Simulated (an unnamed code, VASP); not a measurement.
# Cross-check of KMgF3 between VASP and the unnamed code

One calculation is typed for both programs; each brings its own data sets. How far apart do they land? The cell is taken from a series of runs on this material, whose earlier steps may have relaxed, scaled, displaced or heated it; both programs get it as it stands.

Main program and level: unnamed code; plane waves, with VASP 6.6.1 beside it; PBEsol.

**1. The structure**

The structure is cubic, space group Pm-3m (No. 221). Conventional cell: a = 3.986 Å, b = 3.986 Å, c = 3.986 Å, α = 90.00°, β = 90.00°, γ = 90.00°. K has 12 F at 2.82 Å nearest. Mg has 6 F at 1.99 Å nearest. Nearest to F lie 2 Mg at 1.99 Å and 4 K at 2.82 Å. Farther neighbours and most contacts between anions are not listed.

**2. VASP: single point, PBEsol**

With cell and atoms fixed, the geometry can't cause a difference; cores, projectors, grids and the points listed under the comparison can.

Lines of VASP's logs that name or quote its potential files are left out.

INCAR

```
PREC = Accurate ; ENCUT = 520
EDIFF = 1E-6 ; ISMEAR = 0
SIGMA = 0.01 ; LREAL = F
LASPH = T ; NELM = 100
ALGO = Normal ; ISIF = 2
LWAVE = F ; LCHARG = F
GGA = PS ; NBANDS = 24
```

POSCAR

```
KMgF3
1.0
    3.9859000000      0.0000000000      0.0000000000
    0.0000000000      3.9859000000      0.0000000000
    0.0000000000      0.0000000000      3.9859000000
K Mg F
1 1 3
Direct
    0.5000000000      0.5000000000      0.5000000000
    0.0000000000      0.0000000000      0.0000000000
    0.5000000000      0.0000000000      0.0000000000
    0.0000000000      0.5000000000      0.0000000000
    0.0000000000      0.0000000000      0.5000000000
```

KPOINTS

```
Automatic mesh
0
Gamma
  6 6 6
```

The projector-augmented-wave data sets are K_sv, Mg and F (PBE family, release 64).

Run with:

```console
mpirun -np 1 vasp_std > vasp.out
```

Numbers of over 12 decimals in the logs are rounded to 6 here.

Output:

```text
[banner, memory and clock lines left out]
POSCAR found type information on POSCAR K MgF
 POSCAR found :  3 types and       5 ions
|                                                                             |
|                                                                             |
|     You enforced a specific xc type in the INCAR file but a different       |
|     [... a line on the potential file left out ...]
|     I HOPE YOU KNOW WHAT YOU ARE DOING!                                     |
|                                                                             |

 LDA part: xc-table for (Slater+PW92), standard interpolation
 POSCAR, INCAR and KPOINTS ok, starting setup
 FFT: planning ... GRIDC
 FFT: planning ... GRID_SOFT
 FFT: planning ... GRID
 WAVECAR not read
 entering main loop
N       E                     dE             d eps       ncg     rms          rms(c)
DAV:   1     0.230947357603E+03    0.23095E+03   -0.17057E+04   976   0.127E+03
DAV:   2    -0.150779813907E+02   -0.24603E+03   -0.23513E+03  1208   0.345E+02
DAV:   3    -0.267280872546E+02   -0.11650E+02   -0.11587E+02  1376   0.695E+01
DAV:   4    -0.271334247528E+02   -0.40534E+00   -0.40522E+00  1288   0.814E+00
DAV:   5    -0.271363835521E+02   -0.29588E-02   -0.29588E-02  1296   0.663E-01    0.814E+00
DAV:   6    -0.252898102032E+02    0.18466E+01   -0.57983E+00  1104   0.174E+01    0.407E+00
DAV:   7    -0.252732605495E+02    0.16550E-01   -0.27901E-01  1152   0.278E+00    0.241E+00
DAV:   8    -0.252637065198E+02    0.95540E-02   -0.68538E-02  1184   0.239E+00    0.327E-01
DAV:   9    -0.252628315207E+02    0.87500E-03   -0.15159E-02  1224   0.849E-01    0.146E-01
DAV:  10    -0.252630484542E+02   -0.21693E-03   -0.90344E-04  1184   0.198E-01    0.114E-01
DAV:  11    -0.252630105264E+02    0.37928E-04   -0.15652E-04  1168   0.922E-02    0.386E-02
DAV:  12    -0.252630099774E+02    0.54894E-06   -0.24410E-05  1264   0.362E-02    0.332E-03
DAV:  13    -0.252630101759E+02   -0.19847E-06   -0.16371E-06  1120   0.627E-03
   1 F= -.25263010E+02 E0= -.25263010E+02  d E =-.535271-102
```

From OUTCAR (step 2):

```text
 ion  position               nearest neighbor table
   1  0.500  0.500  0.500-   3 2.82   4 2.82   5 2.82   3 2.82   4 2.82   3 2.82   5 2.82   3 2.82
                             4 2.82   5 2.82   4 2.82   5 2.82   2 3.45   2 3.45   2 3.45   2 3.45
   2  0.000  0.000  0.000-   3 1.99   4 1.99   5 1.99   5 1.99   4 1.99   3 1.99   1 3.45   1 3.45
                             1 3.45   1 3.45   1 3.45   1 3.45   1 3.45   1 3.45
   3  0.500  0.000  0.000-   2 1.99   2 1.99   1 2.82   1 2.82   1 2.82   1 2.82
   4  0.000  0.500  0.000-   2 1.99   2 1.99   1 2.82   1 2.82   1 2.82   1 2.82
   5  0.000  0.000  0.500-   2 1.99   2 1.99   1 2.82   1 2.82   1 2.82   1 2.82

----------------------------------------------------------------------------------------

  volume of cell :      63.3256

  direct lattice vectors                    reciprocal lattice vectors
     3.985900000  0.000000000  0.000000000     0.250884367  0.000000000  0.000000000
     0.000000000  3.985900000  0.000000000     0.000000000  0.250884367  0.000000000
     0.000000000  0.000000000  3.985900000     0.000000000  0.000000000  0.250884367

 Following reciprocal coordinates:
            Coordinates               Weight
  0.000000  0.000000  0.000000      1.000000
  0.166667  0.000000  0.000000      6.000000
  0.333333  0.000000  0.000000      6.000000
  0.500000  0.000000  0.000000      3.000000
  0.166667  0.166667  0.000000     12.000000
  0.333333  0.166667  0.000000     24.000000
  0.500000  0.166667  0.000000     12.000000
  0.333333  0.333333  0.000000     12.000000
  0.500000  0.333333  0.000000     12.000000
  0.500000  0.500000  0.000000      3.000000
  0.166667  0.166667  0.166667      8.000000
  0.333333  0.166667  0.166667     24.000000
  0.500000  0.166667  0.166667     12.000000
  0.333333  0.333333  0.166667     24.000000
  0.500000  0.333333  0.166667     24.000000
[...]
12      -2.9309      2.00000
     13      -2.6542      2.00000
     14      -2.1635      2.00000
     15      -2.1616      2.00000
     16      -2.1020      2.00000
     17       7.6620      0.00000
     18       9.3879      0.00000
     19       9.4610      0.00000
     20      10.5645      0.00000
     21      10.8203      0.00000
     22      11.1504      0.00000
     23      12.3765      0.00000
     24      13.8736      0.00000

 k-point    13 :       0.5000    0.1667    0.1667
  band No.  band energies     occupation
      1     -27.1430      2.00000
      2     -21.4827      2.00000
      3     -21.2428      2.00000
      4     -21.0889      2.00000
      5     -10.7803      2.00000
      6     -10.7529      2.00000
      7     -10.6918      2.00000
      8      -4.6825      2.00000
      9      -3.7007      2.00000
     10      -3.4589      2.00000
     11      -3.3990      2.00000
     12      -3.0438      2.00000
     13      -2.5758      2.00000
     14      -2.2982      2.00000
     15      -2.1772      2.00000
     16      -2.1120      2.00000
     17       8.7969      0.00000
     18       8.8039      0.00000
     19       9.8096      0.00000
     20      10.4165      0.00000
     21      10.9966      0.00000
     22      11.4244      0.00000
     23      12.6025      0.00000
     24      13.8026      0.00000

 k-point    14 :       0.3333    0.3333    0.1667
  band No.  band energies     occupation
      1     -27.1387      2.00000
      2     -21.4555      2.00000
      3     -21.2012      2.00000
      4     -21.1427      2.00000
      5     -10.8230      2.00000
      6     -10.7932      2.00000
      7     -10.6976      2.00000
      8      -4.9068      2.00000
      9      -3.5659      2.00000
     10      -3.5208      2.00000
     11      -3.2624      2.00000
     12      -2.9735      2.00000
     13      -2.8740      2.00000
     14      -2.1767      2.00000
     15      -2.1621      2.00000
     16      -1.9094      2.00000
     17       8.3109      0.00000
     18       9.5863      0.00000
     19       9.7945      0.00000
     20      10.4412      0.00000
     21      10.9962      0.00000
     22      11.2147      0.00000
     23      12.7096      0.00000
     24      13.3630      0.00000

 k-point    15 :       0.5000    0.3333    0.1667
  band No.  band energies     occupation
      1     -27.1333      2.00000
      2     -21.3855      2.00000
      3     -21.2486      2.00000
      4     -21.1566      2.00000
      5     -10.8303      2.00000
      6     -10.8207      2.00000
      7     -10.7107      2.00000
      8      -4.9959      2.00000
      9      -3.6636      2.00000
     10      -3.4725      2.00000
     11      -3.1303      2.00000
     12      -3.0936      2.00000
     13      -2.8151      2.00000
     14      -2.2399      2.00000
     15      -2.1808      2.00000
     16      -1.8402      2.00000
     17       8.9201      0.00000
     18       9.3401      0.00000
     19       9.9402      0.00000
     20      10.3052      0.00000
     21      11.1081      0.00000
     22      11.8095      0.00000
     23      12.5342      0.00000
     24      13.4359      0.00000

------------------------ aborting loop because EDIFF is reached ----------------------------------------

  FORCE on cell =-STRESS in cart. coord.  units (eV):
  Direction    XX          YY          ZZ          XY          YZ          ZX
  --------------------------------------------------------------------------------------
  augment    62.93399    62.93399    62.93399     0.00000     0.00000     0.00000
  -------------------------------------------------------------------------------------
  Total       -0.0340149     -0.0340149     -0.0340149     -0.0000000      0.0000000     -0.0000000
  in kB       -0.8605991     -0.8605991     -0.8605991     -0.0000000      0.0000000     -0.0000000
  external PRESSURE =      -0.8605991 kB  Pullay stress =       0.0000000 kB

 VOLUME and BASIS-vectors are now :
 -----------------------------------------------------------------------------
  energy-cutoff  :      520.00
  volume of cell :       63.33
      direct lattice vectors                 reciprocal lattice vectors
     3.985900000  0.000000000  0.000000000     0.250884367  0.000000000  0.000000000
     0.000000000  3.985900000  0.000000000     0.000000000  0.250884367  0.000000000
     0.000000000  0.000000000  3.985900000     0.000000000  0.000000000  0.250884367

 POSITION                                       TOTAL-FORCE (eV/Angst)
 -----------------------------------------------------------------------------------
      1.99295      1.99295      1.99295         0.000000      0.000000      0.000000
      0.00000      0.00000      0.00000         0.000000      0.000000      0.000000
      1.99295      0.00000      0.00000         0.000000      0.000000      0.000000
      0.00000      1.99295      0.00000         0.000000      0.000000      0.000000
      0.00000      0.00000      1.99295         0.000000      0.000000      0.000000
 -----------------------------------------------------------------------------------
    total drift:                                0.000000     -0.000000      0.000000

  FREE ENERGIE OF THE ION-ELECTRON SYSTEM (eV)
  ---------------------------------------------------
  free  energy   TOTEN  =       -25.2630101759 eV

  energy  without entropy=      -25.2630101759  energy(sigma->0) =      -25.26301018

[... 5 further parts left out ...]
```

The run ends at a pressure of -0.09 GPa.

**3. The unnamed code: single point, PBEsol**

The unnamed code runs on its all-electron LAPW files.

The same cell, functional and mesh now go to the unnamed code, which takes its cutoff from its data sets.

input.yaml

```yaml
crystal:
  lattice:
    - [3.9859, 0.0, 0.0]
    - [0.0, 3.9859, 0.0]
    - [0.0, 0.0, 3.9859]
  atoms:
    - { symbol: K, position: [0.5, 0.5, 0.5] }
    - { symbol: Mg, position: [0.0, 0.0, 0.0] }
    - { symbol: F, position: [0.5, 0.0, 0.0] }
    - { symbol: F, position: [0.0, 0.5, 0.0] }
    - { symbol: F, position: [0.0, 0.0, 0.5] }
kpoints:
  mp_grid: { grid: [6, 6, 6] }
  band_path:
    path:
      - [[0.0, 0.0, 0.0], [0.0, 0.5, 0.0], [0.5, 0.5, 0.0], [0.0, 0.0, 0.0], [0.5, 0.5, 0.5], [0.0, 0.5, 0.0]]
      - [[0.5, 0.5, 0.0], [0.5, 0.5, 0.5]]
    npoints: 10
scf:
  occupations: { method: fixed }
  n_extra_bands: 9
hamiltonian:
  xc: pbesol
  pseudopotentials: { kind: all_electron, lapw: {} }
output:
  optics:
    e_range: [0, 10]
    de: 0.025
    sigma: 0.1
    nscf_kmesh: { grid: [10, 10, 10] }
    kdotp_interpolation: auto
    bands: { spectra_wanted_up_to: 10 }
  write_bands: true
```

Run with:

```console
dft run input.yaml --threads 4 --pin off --max-ram 8192MiB --backend cpu --events-out ev --progress --plain --runs-dir out
```

Output:

```text
LAPW: plane waves up to 10.560 Å⁻¹, error target 2.5e-4 eV per atom; small_component_spin mean_spin; F in spheres of 0.983 Å, 9 of its electrons in bands, Dirac shells []; Mg in spheres of 1.010 Å, 10 of its electrons in bands, Dirac shells []; K in spheres of 1.010 Å, 17 of its electrons in bands, Dirac shells [] (how accurate: hamiltonian.pseudopotentials.lapw.basis_error, Limitations)
scf.n_extra_bands = 9 over 27 filled bands (N_el = 54.0): the run solves 36 bands
Engine: dft, x86_64-unknown-linux-gnu
Pseudopotentials: kind: all_electron
Pseudopotential: K, LAPW, valence charge 17, lapw/all_electron/scalar/gaussian/K, Koelling and Harmon's equation, gaussian nucleus
Pseudopotential: Mg, LAPW, valence charge 10, lapw/all_electron/scalar/gaussian/Mg, Koelling and Harmon's equation, gaussian nucleus
Pseudopotential: F, LAPW, valence charge 9, lapw/all_electron/scalar/gaussian/F, Koelling and Harmon's equation, gaussian nucleus
Functional definition: PBEsol
  exchange = pbesol_x
  correlation = pbesol_c
davidson cushion auto → on  (no smearing: the cushion is to keep the highest requested band from converging to the state above it; pin scf.eigensolver.cushion to override)
Crystal: 5 atoms, lattice volume = 63.326 Å³
Basis set: ecut = 424.845095 eV, 1237 PW (Γ), exchange–correlation at level 2
Bands: 36, of which v1, the nominal top of the filled ones, is band 27 counted from 1 (26 counted from 0)
Symmetry: 48 space group operations
Space group: Pm-3m (ITA 221), of the structure as read, at distance tolerance 4.0e-5 Å
k-points: 20 of 216
Non-local potential: K, projectors of the file, none
Non-local potential: Mg, projectors of the file, none
Non-local potential: F, projectors of the file, none
Initial density: superposition of atomic densities (chi_scale 0.1, normalization cell, long waves kept (reshape's long-wave potential 0.00 eV rms))
Initial wavefunctions: plane waves of lowest kinetic energy (no species holds an atomic orbital)
Functional: x = pbesol(κ = 0.804, μ = 0.123457), c = pbesol(β = 0.046)
iter 1 solved again at ethr=4.77e-3 eV; its pass at ethr=1.00e-1 eV (dr2=2.58e0 eV) is discarded
SCF iter   1: F=—  HF=-29945.186365 eV  |F-HF|=—  |Δ(HF+E_count)|=         —  Δρ=6.03e-2  dr2=2.57e0  ethr=4.77e-3  ⟨swp⟩=2.0  Hψ=4648  notcnv=0
preconditioner: auto → Resta (q_TF=auto, 2.657 Å⁻¹)  ε∞=2.5  [insulator: Δε(μ)=8.970 eV  Ē_g=21.724 eV  n_scr=18 (ndim 8)  ℏωp=26.4 eV  f_vac=0.007  ε∞_Penn≈2.5]
iter 2 solved again at ethr=2.64e-4 eV; its pass at ethr=4.77e-3 eV (dr2=1.42e-1 eV) is discarded
SCF iter   2: F=—  HF=-29943.341010 eV  |F-HF|=—  |Δ(HF+E_count)|=    1.85e0  Δρ=1.38e-2  dr2=1.42e-1  ethr=2.64e-4  ⟨swp⟩=2.0  Hψ=3888  notcnv=0
SCF iter   3: F=—  HF=-29943.227397 eV  |F-HF|=—  |Δ(HF+E_count)|=   1.14e-1  Δρ=1.52e-2  dr2=1.91e-1  ethr=2.63e-4  ⟨swp⟩=3.0  Hψ=2203  notcnv=0
SCF iter   4: F=—  HF=-29943.213348 eV  |F-HF|=—  |Δ(HF+E_count)|=         —  Δρ=2.49e-3  dr2=5.07e-3  ethr=2.63e-4  ⟨swp⟩=3.0  Hψ=2217  notcnv=0
the basis was enlarged: its passes take 515.5 KiB over the memory plan, 4 of 4 planned eigensolver slots
SCF iter   5: F=—  HF=-29943.214114 eV  |F-HF|=—  |Δ(HF+E_count)|=   7.66e-4  Δρ=5.22e-4  dr2=1.93e-4  ethr=9.39e-6  ⟨swp⟩=3.3  Hψ=2333  notcnv=0
SCF iter   6: F=—  HF=-29943.214149 eV  |F-HF|=—  |Δ(HF+E_count)|=   3.52e-5  Δρ=1.26e-4  dr2=1.38e-5  ethr=3.57e-7  ⟨swp⟩=3.0  Hψ=2328  notcnv=0
SCF iter   7: F=—  HF=-29943.214158 eV  |F-HF|=—  |Δ(HF+E_count)|=   8.98e-6  Δρ=2.70e-5  dr2=4.54e-7  ethr=2.55e-8  ⟨swp⟩=3.2  Hψ=2430  notcnv=0
SCF iter   8: F=—  HF=-29943.214159 eV  |F-HF|=—  |Δ(HF+E_count)|=   8.67e-7  Δρ=2.74e-6  dr2=6.81e-9  ethr=8.41e-10  ⟨swp⟩=3.7  Hψ=2570  notcnv=0
SCF iter   9: F=—  HF=-29943.214159 eV  |F-HF|=—  |Δ(HF+E_count)|=   4.61e-9  Δρ=1.36e-6  dr2=1.28e-9  ethr=1.82e-11 (applied; sched 1.26e-11)  ⟨swp⟩=3.3  Hψ=2425  notcnv=0
SCF iter  10: F=—  HF=-29943.214159 eV  |F-HF|=—  |Δ(HF+E_count)|=   1.63e-9  Δρ=3.12e-7  dr2=7.20e-11  ethr=1.69e-11 (applied; sched 2.37e-12)  ⟨swp⟩=3.0  Hψ=2322  notcnv=0
SCF iter  11: F=-29943.214159 eV  HF=-29943.214159 eV  |F-HF|=2.91e-11  |Δ(HF+E_count)|=  6.55e-11  Δρ=3.32e-8  dr2=5.11e-13  ethr=1.54e-11 (applied; sched 1.00e-12)  ⟨swp⟩=2.0  Hψ=2140  notcnv=0
SCF 1 converged in 11 iterations: F = -29943.214159 eV  dr2 = 5.11e-13
NSCF: frozen V_eff on 62 k-points
NSCF: frozen V_eff on 56 k-points
SCF converged after 11 iterations
Free energy (F): -29943.214159 eV
Harris-Foulkes:  -29943.214159 eV  (|F-HF|=2.91e-11)
Internal energy: -29943.214159 eV  (E = F + TS)
E sigma→0 (E₀):  -29943.214159 eV
Fermi energy:    2.871603 eV
--- Per-component energies (eV) ---
  E_band       = -6654.616384
  E_kinetic    = 30048.908687
  E_xc         = -2153.338360
  E_electrostatic = -57838.784486  (all electrons and nuclei)
  E_smearing   = -0.000000  (= −TS)
  E_closure    = 0.000000  (closes the sum)
  E_atoms      = -29918.044974  (free atoms, spherical and without spin; not in F)
  Σ components = -29943.214159   (vs F -29943.214159, Δ=0.00e0)
  Basis errors (estimates in eV, not in F): energy 1.5e-4 per atom: plane waves 1.4e-4 (1.2e-4 summed), levels above the bands 0.0e0, relativity 1.7e-8, radial functions 1.1e-5, core shells 3.4e-11; eigenvalues (radial functions only) 1.4e-5; not estimated: angular momenta, meshes, grids; target (lapw.basis_error) 2.5e-4; muffin-tin radii F 0.983 Å, Mg 1.010 Å, K 1.010 Å
--- Band table (eV; the first three rows and the last of 20) ---
  k-point 0: bands = [... 23 lower, 2.2387, 2.5507, 2.5507, 2.5507, 10.0076, 12.8235, 12.8235, 14.9882, ... 5 higher]
  k-point 1: bands = [... 23 lower, 2.1812, 2.2856, 2.4964, 2.4964, 10.4947, 13.0715, 13.1120, 15.1178, ... 5 higher]
  k-point 2: bands = [... 23 lower, 2.0609, 2.0609, 2.3905, 2.3905, 11.6799, 13.5654, 13.5964, 15.4202, ... 5 higher]
  k-point 19: bands = [... 23 lower, 1.7546, 2.8716, 2.8716, 2.8716, 13.1868, 13.1868, 13.1868, 16.6903, ... 5 higher]
```

Wall time 64 s (4 threads of Intel Xeon at 2.50GHz (Skylake/Cascade Lake), shared host); peak memory 0.6 GiB.

In the SCF lines HF is the Harris–Foulkes energy and dr2 the Hartree energy of the density residual, in eV; the loop may stop once dr2 is under the threshold and the program's other checks hold. Hψ counts applications of the Hamiltonian.

**4. Differences**

Known differences besides the potentials themselves: fixed occupations in the unnamed code, narrow Gaussian smearing in VASP; the data sets hold 54 valence electrons in the unnamed code (on its all-electron LAPW files) and 32 in VASP; the unnamed code makes its cores anew for this functional, VASP keeps those of its PBE data sets; the unnamed code takes its cutoff from its data sets, VASP runs at 520 eV. Total energies have different zeros and are not compared.

Compared:

```
              quantity  unnamed  VASP  difference
gap on the k mesh (eV)   7.136  7.122      +0.014
```

A gap on the mesh is an upper bound, since the band edges may lie between its points.

**5. Outcome**

| Item | Value |
| --- | --- |
| difference in gap on the k mesh (single point, PBEsol) | 0.014 eV |

In words: The difference in gap on the k mesh is 0.014 eV (single point, PBEsol), within the 0.08 eV picked in this series as the mark of a large difference. The data sets hold unlike numbers of valence electrons (54 in the unnamed code and 32 in VASP), so part of the differences may come from the potentials. Such differences can come from data sets, numerical settings and the points named under the comparisons, not from the functional's error against experiment.

[Lines on the potential files, build, host, timing and source positions are cut from VASP's logs without a mark.]

[Logs are printed without paths, hosts, clocks, repeated set-up lines and the standing remarks that a program may print on its own settings, such as how far it seeks lower states.]

[Hosts, paths, dates, database ids (printed as entryN), source tags and the programs' standing remarks are cut or masked in the printed files.]

[VASP runs that did not converge can be left out without a line of their own.]
